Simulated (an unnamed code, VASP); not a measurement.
## Cross-check of PbC2 between VASP and the unnamed code

Wanted: the spread between two codes on one cell, functional and k mesh. The cell is invented: As first built, before any earlier steps moved the atoms (in the runner's words): it takes the CaC2 structure with some of its atoms replaced by other elements, volume scaled by an estimate. It may not be a known or stable phase. The cell is taken from a series of VASP runs on this material, whose earlier steps may have relaxed, scaled or displaced it; both programs get it as it stands.

Main program and level: unnamed code; plane waves, with VASP 6.6.1 beside it; band structure at r2SCAN50 with an exact-exchange share of 0.5.

**1. The starting structure**

Symmetry: I4/mmm, No. 139, tetragonal system. The conventional cell has a = 4.128 Å, b = 4.128 Å, c = 6.755 Å, α = 90.00°, β = 90.00°, γ = 90.00°. Nearest to Pb lie 2 C at 2.74 Å. Nearest to C lie 1 C at 1.27 Å and 1 Pb at 2.74 Å. As first built, before any earlier steps moved the atoms (in the runner's words): sites of the CaC2 structure (space group 139) filled with other elements, volume scaled by an estimate. Farther neighbours are not listed.

Structure file:

```cif
data_structure
_symmetry_space_group_name_H-M 'I4/mmm'
_symmetry_Int_Tables_number 139
_cell_length_a 4.1284
_cell_length_b 4.1284
_cell_length_c 6.7546
_cell_angle_alpha 90.000
_cell_angle_beta 90.000
_cell_angle_gamma 90.000
_cell_volume 115.12
loop_
_atom_site_label
_atom_site_type_symbol
_atom_site_symmetry_multiplicity
_atom_site_Wyckoff_symbol
_atom_site_fract_x
_atom_site_fract_y
_atom_site_fract_z
_atom_site_occupancy
Pb1 Pb 2 a 0.00000 0.00000 0.00000 1
C1 C 4 e 0.50000 0.50000 0.09404 1
```

**2. The unnamed code: band structure, r2SCAN50 with an exact-exchange share of 0.5**

The unnamed code runs on its default PAW (the set named soft_2) files.

The same path points are solved in both programs, so levels can be compared one by one.

Contents of input.yaml:

```yaml
crystal:
  lattice:
    - [-2.0641848795, 2.0641848795, 3.3773085415]
    - [2.0641848795, -2.0641848795, 3.3773085415]
    - [2.0641848795, 2.0641848795, -3.3773085415]
  atoms:
    - { symbol: Pb, position: [0.0, 0.0, 0.0] }
    - { symbol: C, position: [0.5940435273, 0.5940435273, 0.0] }
    - { symbol: C, position: [0.4059564727, 0.4059564727, 0.0] }
hamiltonian:
  xc: r2scan50
  pseudopotentials: { kind: paw }
kpoints:
  mp_grid: { grid: [5, 5, 5] }
  band_path:
    path:
      - [0.0, 0.0, 0.0]
      - [0.0, 0.0, 0.5]
      - [-0.18678, 0.18678, 0.5]
      - [-0.34339, 0.34339, 0.34339]
      - [-0.13736, 0.13736, 0.13736]
      - [0.0, 0.0, 0.0]
      - [0.5, 0.5, -0.5]
      - [0.34339, 0.65661, -0.34339]
      - [0.0, 0.5, 0.0]
      - [0.25, 0.25, 0.25]
      - [0.5, 0.5, -0.18678]
      - [0.5, 0.5, -0.5]
      - [0.25, 0.25, 0.25]
    npoints: 1
scf:
  occupations: { method: gaussian, width: 0.02 }
  n_extra_bands: 7
output:
  forces: true
  stress: true
  eigenvalues: true
  write_density: true
  write_potential: true
  elf: true
  volumetric_format: npy
```

On the command line:

```console
dft run input.yaml --threads 4 --pin off --max-ram 9216MiB --backend cpu --events-out ev --progress --plain --runs-dir out
```

Numbers of over 12 decimals in the logs are rounded to 6 here.

The program printed:

```text
Warning: output.stress: scf.convergence.dr2_threshold = 1e-7 eV (the SCF's general default) is looser than the 3e-10 eV advised for a printed stress (1e-10 eV for each atom of the cell: 3). What an SCF threshold leaves in a stress goes as its square root, and in the free energy as the threshold itself, and one threshold admits the most on a small cell: [figures from the program's tests cut] Set scf.convergence.dr2_threshold to 3e-10 eV or tighter. The threshold is an SCF's pass mark: one that does not reach it within its budget of iterations ends unconverged, or closes short of it on a stop that the run arms, and scf.convergence.dr2_threshold's page says what that costs each kind of run
Warning: output.stress: scf.exx.energy_threshold = 1e-6 eV is looser than the 3e-8 eV advised for a stress under a hybrid functional (1e-8 eV for each atom of the cell: 3). Every SCF of the exchange loop can meet its threshold on dr2 while the loop round them stops early: no threshold on dr2 bounds what that leaves in the stress. Set scf.exx.energy_threshold to 3e-8 eV or tighter. The threshold is the loop's pass mark: a loop that does not reach it within its budget of cycles ends unconverged, and scf.exx.energy_threshold's page has the law
scf.n_extra_bands = 7 over 11 filled bands (N_el = 22.0): the run solves 18 bands
Engine: dft, x86_64-unknown-linux-gnu
Pseudopotentials: kind: paw
Pseudopotential: Pb, paw, valence charge 14, recommended cutoff 500 eV (meta_gga), Pb.paw
Pseudopotential: C, paw, valence charge 4, recommended cutoff 500 eV (meta_gga), C.paw
Functional definition: r2SCAN50
  parameter a = 0.5
  parameter k0 = 0.174
  parameter k1 = 0.065
  parameter a1 = 4.9479
  exchange = (1 - a)*r2scan_x(k0 = k0, k1 = k1, a1 = a1) + a*exact_x
  correlation = r2scan_c
Crystal: 3 atoms, lattice volume = 57.561 Å³
Basis set: ecut = 500 eV, 1477 PW (Γ), exchange–correlation on 144×144×144 points (64 copies of the dense FFT grid, shifted against one another)
Bands: 18, of which v1, the nominal top of the filled ones, is band 11 counted from 1 (10 counted from 0)
Symmetry: 16 space group operations
Space group: I4/mmm (ITA 139), of the structure as read, at distance tolerance 3.9e-5 Å
k-points: 18 of 125
Non-local potential: Pb, projectors of the file, l = 0: 2, l = 1: 2, l = 2: 2, l = 3: 2
Non-local potential: C, projectors of the file, l = 0: 2, l = 1: 2, l = 2: 1
PAW form: soft (Blöchl's): semilocal exchange-correlation on the pseudo side does not see the compensation charge
PAW frozen core: Pb, regenerated for the run's functional, and the local potential with it (the file was generated under x = pbe(κ = 0.804, μ = 0.219515), c = pbe(β = 0.066725))
PAW frozen core: C, regenerated for the run's functional, and the local potential with it (the file was generated under x = pbe(κ = 0.804, μ = 0.219515), c = pbe(β = 0.066725))
PAW one-centre angular grid: Pb, 590 points (default); XC on 160 Gauss nodes
PAW one-centre angular grid: C, 302 points (default); XC on 239 of its mesh's 2573 points in the sphere
Initial density: superposition of atomic densities (neutral atoms: chi_scale 0, normalization atom), corrected by the library's trained network
Initial wavefunctions: pseudopotential atomic-orbital guess
Functional: x = r2scan, c = r2scan; τ floored in thin density (d = 2e-4 eV/Å³), warm-up for x = 0.5 r2scan + 0.5 exact, c = r2scan; τ floored in thin density (d = 2e-4 eV/Å³)
SCF iter   1: F=—  HF=-12420.643197 eV  |F-HF|=—  |Δ(HF+E_count)|=         —  Δρ=6.18e-3  dr2=1.04e-2  dr2_τ=2.56e-1  ethr=1.77e-3  ⟨swp⟩=11.6  Hψ=1569  notcnv=0
preconditioner: auto → none  [insulator: Δε(μ)=2.447 eV  Ē_g=17.489 eV  σ=0.020 eV  W_gap=1.00  n_scr=14 (ndim 8)  ℏωp=23.0 eV  f_vac=0.007  D(μ)=0.00/eV (n_scr^D=0)]
SCF iter   2: F=—  HF=-12420.645642 eV  |F-HF|=—  |Δ(HF+E_count)|=   2.44e-3  Δρ=3.00e-3  dr2=1.86e-3  dr2_τ=1.14e-4  ethr=4.72e-5  ⟨swp⟩=4.6  Hψ=1009  notcnv=0  defer=4
iter 3 solved again at ethr=5.02e-7 eV; its pass at ethr=8.45e-6 eV (dr2=1.11e-4 eV) is discarded
SCF iter   3: F=-12420.644144 eV  HF=-12420.644232 eV  |F-HF|=8.83e-5  |Δ(HF+E_count)|=   1.41e-3  Δρ=7.33e-4  dr2=1.15e-4  dr2_τ=1.12e-5  ethr=5.02e-7  ⟨swp⟩=3.3  Hψ=1257  notcnv=0  defer=1
SCF 1 stopped early in 3 iterations: F = -12420.644144 eV  dr2 = 1.15e-4
  greatest PAW one-centre occupation: 0.982 electrons in one spin orbital (limit 2), on the Pb atom at site 0 (counted from 0), in its partial waves of l = 2
Initial density: handed on by an earlier stage of this run
Initial wavefunctions: those handed on with the density
Functional: x = 0.5 r2scan + 0.5 exact, c = r2scan; τ floored in thin density (d = 2e-4 eV/Å³)
Frozen-core exchange: fock
SCF iter   1: F=—  HF=-12414.591211 eV  |F-HF|=—  |Δ(HF+E_count)|=         —  Δρ=7.12e-3  dr2=1.71e-2  dr2_τ=9.93e-4  ethr=5.24e-6  ⟨swp⟩=6.7  Hψ=1591  notcnv=0
preconditioner: auto → none  [insulator: Δε(μ)=4.903 eV  Ē_g=22.574 eV  σ=0.020 eV  W_gap=1.00  n_scr=14 (ndim 8)  ℏωp=23.0 eV  f_vac=0.009  D(μ)=0.00/eV (n_scr^D=0)]
SCF iter   2: F=—  HF=-12414.585684 eV  |F-HF|=—  |Δ(HF+E_count)|=   5.53e-3  Δρ=2.71e-3  dr2=8.34e-3  dr2_τ=1.55e-4  ethr=5.24e-6  ⟨swp⟩=3.0  Hψ=942  notcnv=0
SCF iter   3: F=—  HF=-12414.616285 eV  |F-HF|=—  |Δ(HF+E_count)|=   3.06e-2  Δρ=1.96e-3  dr2=1.72e-3  dr2_τ=2.27e-5  ethr=5.24e-6  ⟨swp⟩=4.1  Hψ=1130  notcnv=0
SCF iter   4: F=—  HF=-12414.615794 eV  |F-HF|=—  |Δ(HF+E_count)|=   4.91e-4  Δρ=2.69e-4  dr2=4.18e-4  dr2_τ=5.02e-6  ethr=5.24e-6  ⟨swp⟩=3.0  Hψ=689  notcnv=0
SCF iter   5: F=—  HF=-12414.617419 eV  |F-HF|=—  |Δ(HF+E_count)|=   1.63e-3  Δρ=4.70e-4  dr2=1.28e-4  dr2_τ=2.09e-6  ethr=1.77e-7  ⟨swp⟩=4.5  Hψ=992  notcnv=0
Mixer restart at iter 5: flushing history
SCF iter   6: F=—  HF=-12414.617543 eV  |F-HF|=—  |Δ(HF+E_count)|=   1.24e-4  Δρ=2.40e-4  dr2=3.26e-5  dr2_τ=1.50e-6  ethr=1.77e-7  ⟨swp⟩=4.1  Hψ=691  notcnv=0
SCF iter   7: F=-12414.617540 eV  HF=-12414.617542 eV  |F-HF|=1.35e-6  |Δ(HF+E_count)|=   1.50e-6  Δρ=9.98e-5  dr2=3.27e-6  dr2_τ=2.03e-7  ethr=1.26e-7  ⟨swp⟩=3.1  Hψ=611  notcnv=0  defer=1
SCF 2 stopped early in 7 iterations: F = -12414.617540 eV  dr2 = 3.27e-6
  Residual-converged pass: ⟨swp⟩=4.2  Hψ=802  notcnv=0  max |occ|·‖R‖ = 6.3e-6 eV (tolerance 6.7e-6 eV)  dr2=3.34e-6  dr2_τ=2.02e-7  dr2_onsite=1.16e-7  max |Δocc| = 0.0e0
  greatest PAW one-centre occupation: 0.984 electrons in one spin orbital (limit 2), on the Pb atom at site 0 (counted from 0), in its partial waves of l = 2
hybrid outer 1: dexx = +4.185e-2 eV, tail = 8.24e-5 eV
Frozen-core exchange: fock
SCF iter   1: F=—  HF=-12414.617197 eV  |F-HF|=—  |Δ(HF+E_count)|=         —  Δρ=1.46e-4  dr2=9.84e-6  dr2_τ=6.48e-7  ethr=1.87e-6  ⟨swp⟩=4.3  Hψ=880  notcnv=0
preconditioner: auto → none  [insulator: Δε(μ)=4.971 eV  Ē_g=22.564 eV  σ=0.020 eV  W_gap=1.00  n_scr=14 (ndim 8)  ℏωp=23.0 eV  f_vac=0.010  D(μ)=0.00/eV (n_scr^D=0)]
SCF iter   2: F=—  HF=-12414.617196 eV  |F-HF|=—  |Δ(HF+E_count)|=   3.05e-7  Δρ=5.74e-5  dr2=1.44e-6  dr2_τ=7.12e-8  ethr=4.13e-8  ⟨swp⟩=3.1  Hψ=639  notcnv=0
SCF iter   3: F=—  HF=-12414.617196 eV  |F-HF|=—  |Δ(HF+E_count)|=   3.46e-8  Δρ=2.18e-5  dr2=4.56e-7  dr2_τ=2.72e-8  ethr=6.51e-9  ⟨swp⟩=4.0  Hψ=765  notcnv=0
SCF iter   4: F=—  HF=-12414.617196 eV  |F-HF|=—  |Δ(HF+E_count)|=   1.96e-7  Δρ=3.94e-6  dr2=9.48e-9  dr2_τ=1.21e-9  ethr=1.76e-9  ⟨swp⟩=3.2  Hψ=587  notcnv=0  defer=3
SCF iter   5: F=-12414.617196 eV  HF=-12414.617196 eV  |F-HF|=7.71e-10  |Δ(HF+E_count)|=   4.80e-9  Δρ=1.21e-6  dr2=7.27e-10  dr2_τ=4.65e-11  ethr=3.98e-11  ⟨swp⟩=4.3  Hψ=893  notcnv=0  defer=2
SCF 3 converged in 5 iterations: F = -12414.617196 eV  dr2 = 7.27e-10
  Residual-converged pass: ⟨swp⟩=3.3  Hψ=710  notcnv=0  max |occ|·‖R‖ = 5.3e-7 eV (tolerance 5.4e-7 eV)  dr2=7.52e-10  dr2_τ=5.24e-11  dr2_onsite=2.88e-10  max |Δocc| = 0.0e0
hybrid outer 2: dexx = +2.938e-6 eV, tail = 9.17e-8 eV, Δε = 7.59e-3 eV (about 2.89e-4 eV left of the loop's levels), ΔF = 1.44e-2 eV/Å (tail 2.46e-3)
Frozen-core exchange: fock
SCF iter   1: F=—  HF=-12414.617196 eV  |F-HF|=—  |Δ(HF+E_count)|=         —  Δρ=4.51e-6  dr2=8.25e-9  dr2_τ=4.04e-10  ethr=2.08e-9  ⟨swp⟩=5.1  Hψ=773  notcnv=0
preconditioner: auto → none  [insulator: Δε(μ)=4.972 eV  Ē_g=22.566 eV  σ=0.020 eV  W_gap=1.00  n_scr=14 (ndim 8)  ℏωp=23.0 eV  f_vac=0.010  D(μ)=0.00/eV (n_scr^D=0)]
SCF iter   2: F=-12414.617196 eV  HF=-12414.617196 eV  |F-HF|=5.46e-10  |Δ(HF+E_count)|=  2.71e-10  Δρ=1.74e-6  dr2=8.24e-10  dr2_τ=1.13e-10  ethr=3.60e-11  ⟨swp⟩=4.0  Hψ=762  notcnv=0  defer=1
SCF 4 converged in 2 iterations: F = -12414.617196 eV  dr2 = 8.24e-10
  Residual-converged pass: ⟨swp⟩=3.1  Hψ=598  notcnv=0  max |occ|·‖R‖ = 9.1e-7 eV (tolerance 9.1e-7 eV)  dr2=8.30e-10  dr2_τ=1.13e-10  dr2_onsite=2.22e-10  max |Δocc| = 0.0e0
hybrid outer 3: dexx = +3.329e-9 eV, tail = 2.39e-9 eV, Δε = 1.21e-4 eV (about 2.72e-5 eV left of the loop's levels), ΔF = 3.51e-4 eV/Å (tail 2.10e-4)
NSCF: frozen V_eff on 13 k-points
hybrid SCF converged: 3 outer / 14 inner (+3 warm-up), last move |dexx| = 3.33e-9 eV, tail = 2.39e-9 eV
Stability not checked: this state was not tested for a lower state beside it, because the functional holds exact exchange (a hybrid, or Hartree-Fock), whose exchange loop this test does not read (fock_operator; see scf.lower_state_search)
Free energy (F): -12414.617196 eV
Frozen-core exchange: fock
Harris-Foulkes:  -12414.617196 eV  (|F-HF|=5.46e-10)
Internal energy: -12414.617196 eV  (E = F + TS)
E sigma→0 (E₀):  -12414.617196 eV
Fermi energy:    7.120421 eV
--- Per-component energies (eV) ---
  E_band       = -175.433407
  E_kinetic    = 453.453004
  E_local      = -1393.200755  (includes V_loc(G=0)·N_el)
  E_nonlocal   = 404.155212
  E_hartree    = 520.287340
  E_xc         = -164.538165
  E_vxc        = -143.137586  (∫ρ·V_xc dr)
  E_exx        = -114.473224  (= α·E_x^exact, valence–valence)
  E_paw        = -10646.664982  (= ΣΔE_a)
  E_vpaw       = -314.374477  (= ΣTr[D̂ρ^β])
  E_aug_tail   = 0.000025  (compensation charges beyond the density's cutoff)
  E_vtau       = 6.043672  (kinetic-family band-sum trace: ∫τ·v_τ [+ j·A + Jᵃ·Aᵃ] dr)
  E_ewald      = -1474.466534
  E_core_change = 0.830881  (= ΣΔE_core)
  E_smearing   = -0.000000  (= −TS)
  E_closure    = -0.000000  (closes the sum)
  Σ components = -12414.617196   (vs F -12414.617196, Δ=0.00e0)
--- Forces (eV/Å), atoms counted from 1 ---
  atom   1  Pb     0.00000000     0.00000000    -0.00000000
  atom   2  C      0.00000000     0.00000000    -1.93576358
  atom   3  C      0.00000000    -0.00000000     1.93576358
  max |Σ_I F_I| component: 3.47e-18 eV/Å
--- Stress (GPa, compression-positive) ---
       -1.379836       0.000000      -0.000000
        0.000000      -1.379836       0.000000
       -0.000000       0.000000      -8.105752
  P = ⅓ Tr σ = -3.6218 GPa (-36.218 kbar)
--- Band table (eV; the first three rows and the last of 18) ---
  k-point 0: bands = [... 7 lower, -0.4915, 1.8256, 1.8256, 4.2770, 11.7171, 12.1995, 12.1995, 13.8411, ... 3 higher]
  k-point 1: bands = [... 7 lower, -0.8872, 1.4015, 2.3598, 4.3671, 10.8626, 11.0319, 11.1458, 13.0460, ... 3 higher]
  k-point 2: bands = [... 7 lower, -1.5294, 0.1380, 0.7134, 3.5445, 10.0982, 12.3292, 12.6453, 13.1351, ... 3 higher]
  k-point 17: bands = [... 7 lower, -3.1064, 1.1696, 1.6629, 3.0463, 12.1839, 12.2706, 13.2462, 14.6965, ... 3 higher]
```

Elapsed: 37 s, on 4 threads of Intel Xeon Platinum 8488C (Sapphire Rapids), shared host; peak memory 1.5 GiB; 2.2 min of CPU time.

In the SCF lines HF is the Harris–Foulkes energy and dr2 the Hartree energy of the density residual, in eV; the loop may stop once dr2 is under the threshold and the program's other checks hold. Hψ counts applications of the Hamiltonian.

(Continued in part 2 of 2.)

[Lines on the potential files, build, host, timing and source positions are cut from VASP's logs without a mark.]

[Logs are printed without paths, hosts, clocks, repeated set-up lines and the standing remarks that a program may print on its own settings, such as how far it seeks lower states.]

[Hosts, paths, dates, database ids (printed as entryN), source tags and the programs' standing remarks are cut or masked in the printed files.]
